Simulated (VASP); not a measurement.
# ZrHg (P4/mmm) in VASP: single point with PBEsol

Aim: the single point of ZrHg with PBEsol.

Everything below comes from runs of VASP 6.6.1. Logs are shortened: lines on timing, memory, paths and dates and some standing lists are left out, and cuts for length are marked.

### 1 The structure

Symmetry: P4/mmm, No. 123, tetragonal system. Conventional cell: a = 3.112 Å, b = 3.112 Å, c = 4.230 Å, α = 90.00°, β = 90.00°, γ = 90.00°. Around Zr (site symmetry 4/mmm) lie 8 Hg at 3.05 Å and 4 Zr at 3.11 Å. Around Hg (site symmetry 4/mmm) lie 8 Zr at 3.05 Å and 4 Hg at 3.11 Å.

### 2 Single point, PBEsol

INCAR

```
SYSTEM = ZrHg
ALGO = Normal
EDIFF = 1E-6
ENCUT = 520
GGA = PS
ISIF = 2
ISMEAR = -1
LASPH = .True.
LCHARG = .False.
LREAL = .False.
LWAVE = .False.
NBANDS = 19
NELM = 80
PREC = Accurate
SIGMA = 0.05
```

KPOINTS

```
k-points
0
Gamma
  12 12 10
  0 0 0
```

POSCAR

```
ZrHg
1.0
    3.1122240614      0.0000000000      0.0000000000
    0.0000000000      3.1122240614      0.0000000000
    0.0000000000      0.0000000000      4.2296211710
Zr Hg
1 1
Direct
    0.5000000000      0.5000000000      0.5000000000
    0.0000000000      0.0000000000      0.0000000000
```

Potentials or basis: VASP PAW PBE potentials, release 64 (Zr_sv, Hg).

Run with:

```sh
> cat potpaw_PBE.64/Zr_sv/POTCAR potpaw_PBE.64/Hg/POTCAR > POTCAR
> mpirun -np 1 vasp_std > vasp.out
```

OUTCAR:

```text
SYSTEM = ZrHg
   EDIFF = 1E-6
   ENCUT = 520
   GGA = PS
   ISIF = 2
   ISMEAR = -1
   LASPH = .True.
   LREAL = .False.
   NELM = 80
   PREC = Accurate

 ion  position               nearest neighbor table
   1  0.500  0.500  0.500-   2 3.05   2 3.05   2 3.05   2 3.05   2 3.05   2 3.05   2 3.05   2 3.05

   2  0.000  0.000  0.000-   1 3.05   1 3.05   1 3.05   1 3.05   1 3.05   1 3.05   1 3.05   1 3.05

  LATTYP: Found a simple tetragonal cell.
 ALAT       =     3.1122240614
 C/A-ratio  =     1.3590349177

  Lattice vectors:

 A1 = (   3.1122240614,   0.0000000000,   0.0000000000)
 A2 = (   0.0000000000,   3.1122240614,   0.0000000000)
 A3 = (   0.0000000000,   0.0000000000,   4.2296211710)

Analysis of symmetry for initial positions (statically):
=====================================================================
 Subroutine PRICEL returns:
 Original cell was already a primitive cell.

 Routine SETGRP: Setting up the symmetry group for a
 simple tetragonal supercell.

 Subroutine GETGRP returns: Found 16 space group operations
 (whereof 16 operations were pure point group operations)
 out of a pool of 16 trial point group operations.

The static configuration has the point symmetry D_4h.

Analysis of symmetry for dynamics (positions and initial velocities):
=====================================================================
 Subroutine PRICEL returns:
 Original cell was already a primitive cell.

 Routine SETGRP: Setting up the symmetry group for a
 simple tetragonal supercell.

 Subroutine GETGRP returns: Found 16 space group operations
 (whereof 16 operations were pure point group operations)
 out of a pool of 16 trial point group operations.

The dynamic configuration has the point symmetry D_4h.

 Subroutine INISYM returns: Found 16 space group operations
 (whereof 16 operations are pure point group operations),
 and found     1 'primitive' translations

----------------------------------------------------------------------------------------

                                     Primitive cell

  volume of cell :      40.9679

  direct lattice vectors                    reciprocal lattice vectors
     3.112224061  0.000000000  0.000000000     0.321313627  0.000000000  0.000000000
     0.000000000  3.112224061  0.000000000     0.000000000  0.321313627  0.000000000
     0.000000000  0.000000000  4.229621171     0.000000000  0.000000000  0.236427793

  length of vectors
     3.112224061  3.112224061  4.229621171     0.321313627  0.321313627  0.236427793

[... 74 lines left out ...]
   ISPIN  =      1    spin polarized calculation?
   LNONCOLLINEAR =      F non collinear calculations
   LSORBIT =      F    spin-orbit coupling
   LASPH  =      T    aspherical Exc in radial PAW
   ENCUT  =  520.0 eV  38.22 Ry    6.18 a.u.   5.79  5.79  7.86*2*pi/ulx,y,z
   NELM   =     80;   NELMIN=  2; NELMDL= -5     # of ELM steps
   EDIFF  = 0.1E-05   stopping-criterion for ELM
   LREAL  =      F    real-space projection
   EDIFFG = 0.1E-04   stopping-criterion for IOM
   NSW    =      0    number of steps for IOM
   IBRION =     -1    ionic relax: 0-MD 1-quasi-New 2-CG
   NFREE  =      0    steps in history (QN), initial steepest desc. (CG)
   ISIF   =      2    stress and relaxation
   ISYM   =      2    0-nonsym 1-usesym 2-fastsym
   POTIM  = 0.5000    time-step for ionic-motion
   TEBEG  =    0.0;   TEEND  =   0.0 temperature during run
   PSTRESS=    0.0 pullay stress
   NELECT =      24.0000    total number of electrons
   NUPDOWN=      -1.0000    fix difference up-down
   EMIN   =  10.00;   EMAX   =-10.00  energy-range for DOS
   EFERMI =   0.00;   METHOD = LEGACY
   ISMEAR =    -1;   SIGMA  =   0.05  broadening in eV -4-tet -1-fermi 0-gaus
   EFERMI_NEDOS =   21; number of points for ismear=-14 and -15
   IALGO  =     38    algorithm
   IMIX   =      4    mixing-type and parameters
     AMIX     =   0.40;   BMIX     =  1.00
     AMIX_MAG =   1.60;   BMIX_MAG =  1.00
  volume/ion in A,a.u.               =      20.48       138.23
  Fermi-wavevector in a.u.,A,eV,Ry     =   1.369822  2.588589 25.530145  1.876413
  Thomas-Fermi vector in A             =   2.495663
   LORBIT       =      0    0 simple, 1 ext, 2 COOP (PROOUT), +10 PAW based schemes
   GGA     = PS    functional components
   LHFCALC =     F    Hartree Fock is set to
   AEXX    =    0.0000 exact exchange contribution
   IVDW    =     0    specifies the selected vdW correction
   LEPSILON=     F    determine dielectric tensor
   LRPA    =     F    only Hartree local field effects (RPA)
 non-spin polarized calculation
  energy-cutoff  :      520.00
  volume of cell :       40.97
 maximum number of plane-waves:      1128
 NGX is ok and might be reduce to    24
   NGX = 11   NGY = 11   NGZ = 15

 number of electron      24.0000000 magnetization

 Free energy of the ion-electron system (eV)
  ---------------------------------------------------
  ext. energy  EPLUGINS =         0.00000000
  ---------------------------------------------------
  free energy    TOTEN  =       -10.26216809 eV

  energy without entropy =      -10.24704203  energy(sigma->0) =      -10.25460506

 E-fermi :   7.1420     XC(G=0): -11.8559

 val. band max:        7.1256754242   @ k =   0.2500   0.1667   0.0000
 cond. band min:       7.1563205663   @ k =   0.3333   0.0833   0.5000
 fundamental gap:      0.0306451421
 Fermi energy:         7.1419502607

 k-point     1 :       0.0000    0.0000    0.0000
  band No.  band energies     occupation
      1     -41.6536      2.00000
      2     -19.8388      2.00000
      3     -19.3267      2.00000
      4     -19.3267      2.00000
      5      -1.8345      2.00000
      6      -1.1649      2.00000
[... 505 lines left out ...]
      6      -0.7006      2.00000
[... 11 lines left out ...]
     18      15.1483      0.00000
     19      16.3360      0.00000

 [... further k-points ...]
[... 5 lines left out ...]
  --------------------------------------------------------------------------------------
  -------------------------------------------------------------------------------------
  Total        0.1032108      0.1032108      0.0901903      0.0000000     -0.0000000      0.0000000
  in kB        4.0363829      4.0363829      3.5271787      0.0000000     -0.0000000      0.0000000
  external PRESSURE =       3.8666482 kB  Pullay stress =       0.0000000 kB

 VOLUME and BASIS-vectors are now :
 -----------------------------------------------------------------------------
  energy-cutoff  :      520.00
  volume of cell :       40.97
      direct lattice vectors                 reciprocal lattice vectors
     3.112224061  0.000000000  0.000000000     0.321313627  0.000000000  0.000000000
     0.000000000  3.112224061  0.000000000     0.000000000  0.321313627  0.000000000
     0.000000000  0.000000000  4.229621171     0.000000000  0.000000000  0.236427793

 POSITION                                       TOTAL-FORCE (eV/Angst)
 -----------------------------------------------------------------------------------
      1.55611      1.55611      2.11481         0.000000      0.000000      0.000000
      0.00000      0.00000      0.00000         0.000000      0.000000      0.000000
 -----------------------------------------------------------------------------------
    total drift:                                0.000000      0.000000     -0.000000

  FREE ENERGIE OF THE ION-ELECTRON SYSTEM (eV)
  ---------------------------------------------------
  free  energy   TOTEN  =       -10.2621680906 eV

  energy  without entropy=      -10.2470420281  energy(sigma->0) =      -10.25460506
```

OSZICAR:

```text
N       E                     dE             d eps       ncg     rms          rms(c)
DAV:   1     0.205312118979E+03    0.20531E+03   -0.13191E+04  6440   0.127E+03
DAV:   2    -0.992370729627E+00   -0.20630E+03   -0.20072E+03  6931   0.359E+02
DAV:   3    -0.107301010380E+02   -0.97377E+01   -0.96141E+01 10501   0.688E+01
DAV:   4    -0.109868381762E+02   -0.25674E+00   -0.25586E+00  7802   0.776E+00
DAV:   5    -0.109908402066E+02   -0.40020E-02   -0.40010E-02  8335   0.876E-01    0.120E+01
DAV:   6    -0.103692283306E+02    0.62161E+00   -0.12690E+00  7168   0.110E+01    0.620E+00
DAV:   7    -0.102683802675E+02    0.10085E+00   -0.27281E-01  7299   0.365E+00    0.186E+00
DAV:   8    -0.102629043465E+02    0.54759E-02   -0.19464E-02  8183   0.937E-01    0.902E-01
DAV:   9    -0.102621884459E+02    0.71590E-03   -0.31993E-03  7522   0.598E-01    0.850E-02
DAV:  10    -0.102621575302E+02    0.30916E-04   -0.21014E-04  7534   0.874E-02    0.373E-02
DAV:  11    -0.102621672070E+02   -0.96768E-05   -0.18192E-05  8280   0.414E-02    0.880E-03
DAV:  12    -0.102621680906E+02   -0.88357E-06   -0.12634E-06  4949   0.108E-02
   1 F= -.10262168E+02 E0= -.10254605E+02  d E =-.151261E-01
```

It took 30 s on 1 thread of Intel Xeon 6975P-C (Granite Rapids), shared host; peak memory 0.25 GiB.

Results:

```yaml
Free_energy: -10.2622 eV
Pressure: 0.4 GPa
Band_gap_on_the_k_mesh: none (metal or under the smearing width)
```

Caveat: the PAW data sets were made with another functional, which shifts forces and pressure a little.
